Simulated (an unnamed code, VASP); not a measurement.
# HC28N3 in two plane-wave programs

One calculation is typed for both programs; each brings its own data sets. How far apart do they land? The cell is taken from a series of runs on this material, whose earlier steps may have relaxed, scaled, displaced or heated it; both programs get it as it stands.

Method: plane waves, with VASP 6.6.1 beside it; HSE06, in the unnamed code.

## 1. The starting structure

The cell holds 32 atoms: 28 C, 3 N and 1 H. Its edges and angles: a = 6.186 Å, b = 6.186 Å, c = 6.186 Å, α = 109.5°, β = 109.5°, γ = 109.5°. It derives from C (C (Fd-3m)). Nearest the centre at fractional (0.464, 0.464, 0.464): H32 at 0.94 Å, N30 at 1.64 Å, N29 at 1.64 Å, N31 at 1.65 Å, C28 at 1.85 Å, C5 at 2.35 Å, C2 at 2.35 Å, C6 at 2.35 Å.

## 2. VASP: single point, HSE06

With cell and atoms fixed, the geometry can't cause a difference; cores, projectors, grids and the points listed under the comparison can.

Lines of VASP's logs that name or quote its potential files are left out.

The run reads the wave functions of an earlier VASP run, which isn't shown here.

File INCAR:

```
SYSTEM = HC28N3
PREC = Accurate
ENCUT = 520
EDIFF = 1E-06
NELM = 100
ISMEAR = -1
SIGMA = 0.01
LREAL = Auto
ALGO = Normal
LHFCALC = .TRUE.
AEXX = 0.25
GGA = PE
HFSCREEN = 0.208
LASPH = .TRUE.
NBANDS = 86
PRECFOCK = Fast
LORBIT = 11
LWAVE = .FALSE.
LCHARG = .FALSE.
ISIF = 2
```

File POSCAR:

```
HC28N3
1.0
   -3.5715817551      3.5715817551      3.5715817551
    3.5715817551     -3.5715817551      3.5715817551
    3.5715817551      3.5715817551     -3.5715817551
C N H
28 3 1
Direct
    0.9993439882      0.9997581018      0.4989304354
    0.0009125502      0.2580635962      0.2573686931
    0.9993440426      0.4996273404      0.9990631474
    0.0019582180      0.7550616766      0.7543655192
    0.2576497332      0.0013238102      0.2573683125
    0.2576493466      0.2580628073      0.0006297007
    0.2424843572      0.4987904184      0.7408798423
    0.2424840483      0.7415740915      0.4980953906
    0.4992128636      0.9997590182      0.9990634974
    0.4983758916      0.2428954486      0.7408774514
    0.4983765374      0.7415744838      0.2422015177
    0.7546495008      0.0023719460      0.7543677654
    0.7411608712      0.2428962992      0.4980943456
    0.7411599012      0.4987901490      0.2422008575
    0.7546467702      0.7550606932      0.0016735839
    0.0057408083      0.0061531202      0.2562866613
    0.0057425560      0.2569848220      0.0054603503
    0.9945797511      0.4993822594      0.7499631045
    0.9945790915      0.7506583135      0.4986859416
    0.2565692811      0.0061541950      0.0054601670
    0.2481425383      0.2485552886      0.7409718670
    0.2481438311      0.7416679535      0.2478615701
    0.4989691821      0.9949938156      0.7499634639
    0.4989686815      0.7506588203      0.9942972073
    0.7502448498      0.9949937030      0.4986878373
    0.7412550726      0.2485564439      0.2478608734
    0.7502433749      0.4993814659      0.9942970538
    0.7633006519      0.7637129264      0.7630167279
    0.2238485257      0.4996139521      0.4989195586
    0.4991989437      0.2242622313      0.4989167502
    0.4991984563      0.4996134359      0.2235655861
    0.6167477531      0.6171658514      0.6164585252
```

File KPOINTS:

```
Automatic mesh
0
Gamma
1 1 1
0 0 0
```

The projector-augmented-wave data sets are C, N and H (PBE family, release 64).

Command:

```
$ export OMP_NUM_THREADS=3
$ mpirun -np 1 vasp_gam
```

Numbers of over 12 decimals in the logs are rounded to 6 here.

Log:

```text
[banner, memory and clock lines left out]
running    1 mpi-ranks, on    1 nodes
[...]
Offloading initialized ...    1 GPUs detected
[...]
LDA part: xc-table for (Slater+PW92), standard interpolation
 found WAVECAR, reading the header
 POSCAR, INCAR and KPOINTS ok, starting setup
[...]
reading WAVECAR
 the WAVECAR file was read successfully
 initial charge from wavefunction
 entering main loop
       N       E                     dE             d eps       ncg     rms          rms(c)
DAV:   1    -0.323510334694E+03   -0.32351E+03   -0.41074E+00   184   0.811E+00    0.288E+00
DAV:   2    -0.323521380044E+03   -0.11045E-01   -0.97931E-02   200   0.122E+00    0.172E+00
DAV:   3    -0.323510512220E+03    0.10868E-01   -0.98402E-03   200   0.391E-01    0.935E-01
DAV:   4    -0.323507741075E+03    0.27711E-02   -0.40702E-03   208   0.236E-01    0.485E-01
[...]
DAV:   8    -0.323506751798E+03    0.15627E-04   -0.89394E-06   200   0.125E-02    0.412E-02
DAV:   9    -0.323506747476E+03    0.43219E-05   -0.23127E-06   122   0.691E-03    0.230E-02
DAV:  10    -0.323506746615E+03    0.86165E-06   -0.11689E-06   114   0.487E-03
   1 F= -.32350675E+03 E0= -.32350675E+03  d E =-.215182E-13
```

From OUTCAR (step 2):

```text
  Total       -4.8454778     -4.8454778     -4.8512469      0.4522586      0.4553626      0.4553531
  in kB      -42.5995896    -42.5995896    -42.6503087      3.9760849      4.0033736      4.0032908
  external PRESSURE =     -42.6164960 kB  Pullay stress =       0.0000000 kB

 POSITION                                       TOTAL-FORCE (eV/Angst)
 -----------------------------------------------------------------------------------
      1.78345      1.78049      5.35799        -0.007411     -0.007411     -0.018291
      1.83765      0.00078      0.00574        -0.022786      0.026837      0.029038
      1.78346      5.35301      1.78546        -0.009569     -0.023779     -0.003655
      5.38405      0.00451      0.00948        -0.053676      0.014741      0.015124
      0.00372      1.83470      0.00573         0.026837     -0.022786      0.029038
      0.00373      0.00077      1.83966         0.028932      0.028932     -0.024799
      3.56153      1.73069      0.00141         0.000085      0.024448      0.003185
      3.56153     -0.00355      1.73566        -0.000235      0.002442      0.021652
      5.35598      1.78050      1.78546        -0.023779     -0.009569     -0.003655
      1.73364      3.55857      0.00141         0.024448      0.000085      0.003185
      1.73364     -0.00356      3.56354         0.023806      0.003108     -0.001870
      0.00747      5.38111      0.00948         0.014741     -0.053676      0.015124
     -0.00061      3.55858      1.73566         0.002442     -0.000235      0.021652
     -0.00060      1.73068      3.56354         0.003108      0.023806     -0.001870
[...]
-----------------------------------------------------------------------------------
    total drift:                               -0.028840     -0.029956     -0.016450

  FREE ENERGIE OF THE ION-ELECTRON SYSTEM (eV)
  ---------------------------------------------------
  free  energy   TOTEN  =      -323.5067466147 eV

  energy  without entropy=     -323.5067466147  energy(sigma->0) =     -323.50674661

[... 3 further parts left out ...]
[key lines of the parts left out:]
E-fermi :   9.2534
```

The run ends at a pressure of -4.26 GPa, with forces up to 9.7 eV/Å.

## 3. The unnamed code: single point, HSE06

The unnamed code runs on its default PAW (the set named soft_2) files.

The same cell, functional, mesh and smearing now go to the unnamed code.

File input.yaml:

```yaml
crystal:
  lattice:
    - [-3.57158176, 3.57158176, 3.57158176]
    - [3.57158176, -3.57158176, 3.57158176]
    - [3.57158176, 3.57158176, -3.57158176]
  atoms:
    - { symbol: C, position: [-0.000656012, -0.000241898, 0.498930435] }
    - { symbol: C, position: [0.00091255, 0.258063596, 0.257368693] }
    - { symbol: C, position: [-0.000655957, 0.49962734, -0.000936853] }
    - { symbol: C, position: [0.001958218, 0.755061677, 0.754365519] }
    - { symbol: C, position: [0.257649733, 0.00132381, 0.257368312] }
    - { symbol: C, position: [0.257649347, 0.258062807, 0.000629701] }
    - { symbol: C, position: [0.242484357, 0.498790418, 0.740879842] }
    - { symbol: C, position: [0.242484048, 0.741574091, 0.498095391] }
    - { symbol: C, position: [0.499212864, -0.000240982, -0.000936503] }
    - { symbol: C, position: [0.498375892, 0.242895449, 0.740877451] }
    - { symbol: C, position: [0.498376537, 0.741574484, 0.242201518] }
    - { symbol: C, position: [0.754649501, 0.002371946, 0.754367765] }
    - { symbol: C, position: [0.741160871, 0.242896299, 0.498094346] }
    - { symbol: C, position: [0.741159901, 0.498790149, 0.242200858] }
    - { symbol: C, position: [0.75464677, 0.755060693, 0.001673584] }
    - { symbol: C, position: [0.005740808, 0.00615312, 0.256286661] }
    - { symbol: C, position: [0.005742556, 0.256984822, 0.00546035] }
    - { symbol: C, position: [-0.005420249, 0.499382259, 0.749963105] }
    - { symbol: C, position: [-0.005420908, 0.750658314, 0.498685942] }
    - { symbol: C, position: [0.256569281, 0.006154195, 0.005460167] }
    - { symbol: C, position: [0.248142538, 0.248555289, 0.740971867] }
    - { symbol: "N", position: [0.223848526, 0.499613952, 0.498919559] }
    - { symbol: C, position: [0.248143831, 0.741667954, 0.24786157] }
    - { symbol: C, position: [0.498969182, -0.005006184, 0.749963464] }
    - { symbol: "N", position: [0.499198944, 0.224262231, 0.49891675] }
    - { symbol: "N", position: [0.499198456, 0.499613436, 0.223565586] }
    - { symbol: C, position: [0.498968682, 0.75065882, -0.005702793] }
    - { symbol: C, position: [0.75024485, -0.005006297, 0.498687837] }
    - { symbol: C, position: [0.741255073, 0.248556444, 0.247860873] }
    - { symbol: C, position: [0.750243375, 0.499381466, -0.005702946] }
    - { symbol: C, position: [0.763300652, 0.763712926, 0.763016728] }
    - { symbol: H, position: [0.616747753, 0.617165851, 0.616458525] }
basis:
  ecutwfc: 420
  xc_grid: 2
hamiltonian:
  xc: hse06
kpoints:
  mp_grid: { grid: [1, 1, 1] }
scf:
  occupations: { method: fermi_dirac, width: 0.01 }
  max_iter: 120
output:
  forces: true
checkpoint:
  read: "../relax.run"
```

Command:

```
$ dft run input.yaml --threads 2 --pin off --max-ram 3768MiB --backend cpu --events-out ev --progress --plain --runs-dir out
```

Log:

```text
Warning: the atoms were moved onto the symmetric positions of the space group found under crystal.symmetry.tolerance 1.0e-5 (fractional; no operation is sought that the atoms, as they stand in a round, miss by more than twice it, and no atom is moved by as much as it), and the run uses the moved positions. Before a round's move an operation carried an atom to 1.17e-4 Å from where it should land, the largest such dist [...]
Warning: checkpoint.read: the run can stay near the saved state's solution: 15 site(s) moved relative to the saved geometry (max |Δs| = 2.332e-2 fractional); the SCF starts from the saved state under `checkpoint.density_extrapolation: transplant`, in force with no word given; its orbitals are not used off its sites. A run without `checkpoint.read` takes nothing of the state. A lower free energy from it at the same positions (and U, V and field ramp, if any) shows a solution that this start missed, and an equal or higher one rules none out (checkpoint.read, Limitations, in the input reference)
[...]
PAW one-centre angular grid: N, 110 points (default); XC on 64 Gauss nodes
PAW one-centre angular grid: H, 110 points (default); XC on 64 Gauss nodes
Initial density: read from a saved state, or passed on in memory by an earlier SCF of this step, an earlier step, the calling program or the single point that the run made first, carried with its atoms to this geometry
Initial wavefunctions: pseudopotential atomic-orbital guess
Functional: x = pbe(κ = 0.804, μ = 0.219515), c = pbe(β = 0.066725), warm-up for x = pbe(κ = 0.804, μ = 0.219515) + 0.25 (exact − pbe) at short range (hse, ω = 0.207870 Å⁻¹), c = pbe(β = 0.066725); HSE06 as pw.x's `hse` composes it (authors' and Libxc's form: `xc: wpbeh`)
iter 1 solved again at ethr=2.18e-4 eV; its pass at ethr=1.00e-1 eV (dr2=2.79e-1 eV) is discarded
SCF iter   1: F=—  HF=-8181.987318 eV  |F-HF|=—  |Δ(HF+E_count)|=         —  Δρ=1.77e-2  dr2=2.81e-1  ethr=2.18e-4  ⟨swp⟩=5.0  Hψ=564  notcnv=0
preconditioner: auto → none  [insulator: Δε(μ)=3.671 eV  Ē_g=16.899 eV  σ=0.010 eV  W_gap=1.00  n_scr=54 (ndim 8)  ℏωp=31.1 eV  f_vac=0.000  D(μ)=0.00/eV (n_scr^D=0)]
SCF iter   2: F=—  HF=-8181.903426 eV  |F-HF|=—  |Δ(HF+E_count)|=   8.39e-2  Δρ=7.03e-3  dr2=3.41e-2  ethr=2.18e-4  ⟨swp⟩=4.0  Hψ=239  notcnv=0
SCF iter   3: F=—  HF=-8181.896605 eV  |F-HF|=—  |Δ(HF+E_count)|=   6.82e-3  Δρ=2.44e-3  dr2=6.50e-3  ethr=2.67e-5  ⟨swp⟩=4.0  Hψ=259  notcnv=0
iter 4 solved again at ethr=2.73e-7 eV; its pass at ethr=5.08e-6 eV (dr2=3.49e-4 eV) is discarded
SCF iter   4: F=-8181.895147 eV  HF=-8181.895311 eV  |F-HF|=1.63e-4  |Δ(HF+E_count)|=   1.29e-3  Δρ=5.53e-4  dr2=3.51e-4  ethr=2.73e-7  ⟨swp⟩=2.0  Hψ=417  notcnv=0
SCF 1 stopped early in 4 iterations: F = -8181.895147 eV  dr2 = 3.51e-4
  greatest PAW one-centre occupation: 0.774 electrons in one spin orbital (limit 2), on the N atom at site 25 (counted from 0), in its partial waves of l = 0
Initial density: handed on by an earlier stage of this run
Initial wavefunctions: those handed on with the density
Functional: x = pbe(κ = 0.804, μ = 0.219515) + 0.25 (exact − pbe) at short range (hse, ω = 0.207870 Å⁻¹), c = pbe(β = 0.066725); HSE06 as pw.x's `hse` composes it (authors' and Libxc's form: `xc: wpbeh`)
Exchange kernel: α = 0.2500, screened, ω = 0.2079 Å⁻¹, Wigner–Seitz truncation, v(0) = 558.9497 eV·Å³, q-mesh 1×1×1, nearest image of the exchange supercell L = 6.19 Å, pair-density grid 36×36×36, without the augmentation charges, whose exchange is taken in its separable form (the finest that the files' search goes to)
Frozen-core exchange: fock
SCF iter   1: F=—  HF=-8183.850990 eV  |F-HF|=—  |Δ(HF+E_count)|=         —  Δρ=1.03e-2  dr2=9.48e-2  ethr=2.74e-6  ⟨swp⟩=8.0  Hψ=506  notcnv=0
preconditioner: auto → none  [insulator: Δε(μ)=5.076 eV  Ē_g=19.327 eV  σ=0.010 eV  W_gap=1.00  n_scr=54 (ndim 8)  ℏωp=31.1 eV  f_vac=0.000  D(μ)=0.00/eV (n_scr^D=0)]
SCF iter   2: F=—  HF=-8183.810873 eV  |F-HF|=—  |Δ(HF+E_count)|=   4.01e-2  Δρ=3.38e-3  dr2=9.60e-3  ethr=2.74e-6  ⟨swp⟩=4.0  Hψ=335  notcnv=0
SCF iter   3: F=—  HF=-8183.842288 eV  |F-HF|=—  |Δ(HF+E_count)|=   3.14e-2  Δρ=1.62e-3  dr2=2.52e-3  ethr=2.74e-6  ⟨swp⟩=5.0  Hψ=317  notcnv=0
SCF iter   4: F=—  HF=-8183.841463 eV  |F-HF|=—  |Δ(HF+E_count)|=   8.25e-4  Δρ=3.63e-4  dr2=1.74e-4  ethr=1.94e-6  ⟨swp⟩=3.0  Hψ=230  notcnv=0
SCF iter   5: F=—  HF=-8183.841429 eV  |F-HF|=—  |Δ(HF+E_count)|=   3.44e-5  Δρ=1.51e-4  dr2=6.22e-5  ethr=1.12e-7  ⟨swp⟩=3.0  Hψ=194  notcnv=0
SCF iter   6: F=—  HF=-8183.841820 eV  |F-HF|=—  |Δ(HF+E_count)|=   3.91e-4  Δρ=1.81e-4  dr2=5.49e-5  ethr=1.92e-8  ⟨swp⟩=4.0  Hψ=260  notcnv=0
SCF iter   7: F=-8183.841800 eV  HF=-8183.841803 eV  |F-HF|=2.67e-6  |Δ(HF+E_count)|=   1.69e-5  Δρ=5.39e-5  dr2=4.32e-6  ethr=1.92e-8  ⟨swp⟩=3.0  Hψ=201  notcnv=0
SCF 2 stopped early in 7 iterations: F = -8183.841800 eV  dr2 = 4.32e-6
  Residual-converged pass: ⟨swp⟩=4.0  Hψ=234  notcnv=0  max |occ|·‖R‖ = 5.8e-6 eV (tolerance 6.7e-6 eV)  dr2=4.29e-6  dr2_onsite=6.66e-8  max |Δocc| = 0.0e0
  greatest PAW one-centre occupation: 0.777 electrons in one spin orbital (limit 2), on the N atom at site 24 (counted from 0), in its partial waves of l = 0
hybrid outer 1: dexx = +3.695e-2 eV, tail = 1.92e-5 eV
Exchange kernel: α = 0.2500, screened, ω = 0.2079 Å⁻¹, Wigner–Seitz truncation, v(0) = 558.9497 eV·Å³, q-mesh 1×1×1, nearest image of the exchange supercell L = 6.19 Å, pair-density grid 36×36×36, without the augmentation charges, whose exchange is taken in its separable form (the finest that the files' search goes to)
Frozen-core exchange: fock
SCF iter   1: F=—  HF=-8183.841497 eV  |F-HF|=—  |Δ(HF+E_count)|=         —  Δρ=2.45e-5  dr2=6.45e-7  ethr=7.51e-8  ⟨swp⟩=5.0  Hψ=261  notcnv=0
preconditioner: auto → none  [insulator: Δε(μ)=5.099 eV  Ē_g=19.336 eV  σ=0.010 eV  W_gap=1.00  n_scr=54 (ndim 8)  ℏωp=31.1 eV  f_vac=0.000  D(μ)=0.00/eV (n_scr^D=0)]
SCF iter   2: F=—  HF=-8183.841497 eV  |F-HF|=—  |Δ(HF+E_count)|=   1.19e-7  Δρ=7.37e-6  dr2=5.21e-8  ethr=4.38e-10  ⟨swp⟩=3.0  Hψ=208  notcnv=0
SCF iter   3: F=-8183.841498 eV  HF=-8183.841498 eV  |F-HF|=4.41e-8  |Δ(HF+E_count)|=   3.07e-7  Δρ=5.93e-6  dr2=5.55e-8  ethr=1.68e-11  ⟨swp⟩=4.0  Hψ=303  notcnv=0
SCF 3 converged in 3 iterations: F = -8183.841498 eV  dr2 = 5.55e-8
  Residual-converged pass: ⟨swp⟩=2.0  Hψ=159  notcnv=0  max |occ|·‖R‖ = 1.3e-6 eV (tolerance 2.5e-6 eV)  dr2=5.55e-8  dr2_onsite=1.15e-9  max |Δocc| = 0.0e0
  greatest PAW one-centre occupation: 0.777 electrons in one spin orbital (limit 2), on the N atom at site 25 (counted from 0), in its partial waves of l = 0
hybrid outer 2: dexx = +3.769e-7 eV, tail = 1.14e-7 eV, Δε = 8.85e-4 eV (about 8.27e-5 eV left of the loop's levels), ΔF = 1.03e-3 eV/Å (tail 5.55e-4)
hybrid SCF converged: 2 outer / 10 inner (+4 warm-up), last move |dexx| = 3.77e-7 eV, tail = 1.14e-7 eV
Stability not checked: this state was not tested for a lower state beside it, because the functional holds exact exchange (a hybrid, or Hartree-Fock), whose exchange loop this test does not read (fock_operator; see scf.lower_state_search)
Free energy (F): -8183.841498 eV
Frozen-core exchange: fock
Harris-Foulkes:  -8183.841498 eV  (|F-HF|=4.41e-8)
Internal energy: -8183.841498 eV  (E = F + TS)
E sigma→0 (E₀):  -8183.841498 eV
Fermi energy:    15.060801 eV
--- Per-component energies (eV) ---
  E_band       = 280.142615
  E_kinetic    = 3003.542650
  E_local      = -2342.525633  (includes V_loc(G=0)·N_el)
  E_nonlocal   = 866.153595
  E_hartree    = 560.007315
  E_xc         = -1255.499385
  E_vxc        = -1547.387373  (∫ρ·V_xc dr)
  E_exx        = -299.612891  (= α·E_x^exact, valence–valence)
  E_paw        = -3158.489516  (= ΣΔE_a)
  E_vpaw       = -220.429838  (= ΣTr[D̂ρ^β])
  E_aug_tail   = -0.001260  (compensation charges beyond the density's cutoff)
  E_ewald      = -5556.867821
  E_core_change = -0.548551  (= ΣΔE_core)
  E_smearing   = -0.000000  (= −TS)
  E_closure    = 0.000000  (closes the sum)
  Σ components = -8183.841498   (vs F -8183.841498, Δ=0.00e0)
--- Forces (eV/Å), atoms counted from 1 ---
  atom   1  C     -0.00391830    -0.00391830    -0.01724994
  atom   2  C      0.01032030     0.03210692     0.03210692
  atom   3  C     -0.00391830    -0.01724994    -0.00391830
  atom   4  C     -0.05764716     0.00874340     0.00874340
  atom   5  C      0.03210692     0.01032030     0.03210692
  atom   6  C      0.03210692     0.03210692     0.01032030
  atom   7  C     -0.00393159    -0.00897911     0.00569368
  atom   8  C     -0.00393159     0.00569368    -0.00897911
  atom   9  C     -0.01724994    -0.00391830    -0.00391830
  atom  10  C     -0.00897911    -0.00393159     0.00569368
  atom  11  C     -0.00897911     0.00569368    -0.00393159
  atom  12  C      0.00874340    -0.05764716     0.00874340
  atom  13  C      0.00569368    -0.00393159    -0.00897911
  atom  14  C      0.00569368    -0.00897911    -0.00393159
  atom  15  C      0.00874340     0.00874340    -0.05764716
  atom  16  C     -0.06322942    -0.06322942     0.00237879
  atom  17  C     -0.06322942     0.00237879    -0.06322942
  atom  18  C     -0.01329025     0.02352630     0.00290367
  atom  19  C     -0.01329025     0.00290367     0.02352630
  atom  20  C      0.00237879    -0.06322942    -0.06322942
  atom  21  C     -0.00294765    -0.00294765     0.01036167
  atom  22  N      0.00075980     0.07034247     0.07034247
  atom  23  C     -0.00294765     0.01036167    -0.00294765
  atom  24  C      0.02352630    -0.01329025     0.00290367
  atom  25  N      0.07034247     0.00075980     0.07034247
  atom  26  N      0.07034247     0.07034247     0.00075980
  atom  27  C      0.02352630     0.00290367    -0.01329025
  atom  28  C      0.00290367    -0.01329025     0.02352630
  atom  29  C      0.01036167    -0.00294765    -0.00294765
  atom  30  C      0.00290367     0.02352630    -0.01329025
  atom  31  C      5.53086393     5.53086393     5.53086393
  atom  32  H     -5.57367374    -5.57367374    -5.57367374
  max |Σ_I F_I| component: 1.54e-4 eV/Å
--- Band table (eV) ---
  k-point 0: bands = ["-11.8728", "-9.2610", "-9.2610", "-7.6093", "-6.7769", "-6.7769", "-6.6897", "-6.6303", "-6.6303", "-6.4731", "-6.3618", "-6.3618", "-5.6906", "-2.6297", "-2.6297", "-2.2279", "-2.2279", "-2.1990", "-0.8898", "1.6660", "1.7034", "1.7034", "1.8257", "1.9027", "2.0327", "2.0327", "2.2667", "2.2667", "2.6077", "2.6077", "3.1874", "3.1874", "3.2404", "3.3486", "3.5351", "3.5351", "3.8282", "3.8713" [...]
  guard bands above this table: 30 of the run's 96 bands. The solve was not asked for them (output.publish_guard_bands: true or output.eigenvalues: true publishes all)
```

The job ended after 10 s (2 threads of Arm Neoverse V1, shared host; peak memory 0.53 GiB).

## 4. Differences

Known differences besides the potentials themselves: exact exchange at q = 0 is treated differently, which shows on coarse meshes; VASP keeps PBE cores, the unnamed code makes them for the functional; the cutoff is 420 eV in the unnamed code and 520 eV in VASP (PREC = Accurate, projectors in real space); VASP takes a coarser grid for exact exchange (PRECFOCK = Fast). Total energies have different zeros and are not compared.

Compared:

```tsv
quantity	unnamed code	VASP	difference
gap on the k mesh (eV)	5.099	5.217	-0.118
```

Forces on 9 of the 32 atoms, those with the largest forces and the largest differences (eV/Å; atoms numbered as in POSCAR):

```tsv
atom	unnamed code x, y, z	VASP x, y, z
C6	0.032, 0.032, 0.010	0.029, 0.029, -0.025
C10	-0.009, -0.004, 0.006	0.024, 0.000, 0.003
C16	-0.063, -0.063, 0.002	-0.065, -0.065, 0.016
C17	-0.063, 0.002, -0.063	-0.065, 0.017, -0.064
C28	5.531, 5.531, 5.531	5.503, 5.503, 5.508
N29	0.001, 0.070, 0.070	-0.013, 0.091, 0.091
N30	0.070, 0.001, 0.070	0.091, -0.013, 0.091
N31	0.070, 0.070, 0.001	0.091, 0.091, -0.013
H32	-5.574, -5.574, -5.574	-5.589, -5.589, -5.590
```

The forces differ by 14 meV/Å r.m.s., which is 1.0 % of the r.m.s. force of 1.387 eV/Å (both taken over all components). A gap on the mesh is an upper bound, since the band edges may lie between its points.

## 5. What came out

```yaml
difference_in_gap_on_the_k_mesh_single_point_hse06: -0.12 eV
```

**Reading.** The difference in gap on the k mesh is -0.12 eV (single point, HSE06), beyond the 0.08 eV picked in this series as the mark of a large difference. What causes the difference of the single point, HSE06 pair stays open here. Such differences can come from data sets, numerical settings and the points named under the comparisons, not from the functional's error against experiment.

[Lines on the potential files, build, host, timing and source positions are cut from VASP's logs without a mark.]

[Logs are printed without paths, hosts, clocks, repeated set-up lines and the standing remarks that a program may print on its own settings, such as how far it seeks lower states.]

[Hosts, paths, dates, database ids (printed as entryN), source tags and the programs' standing remarks are cut or masked in the printed files.]

[VASP runs that did not converge can be left out without a line of their own.]
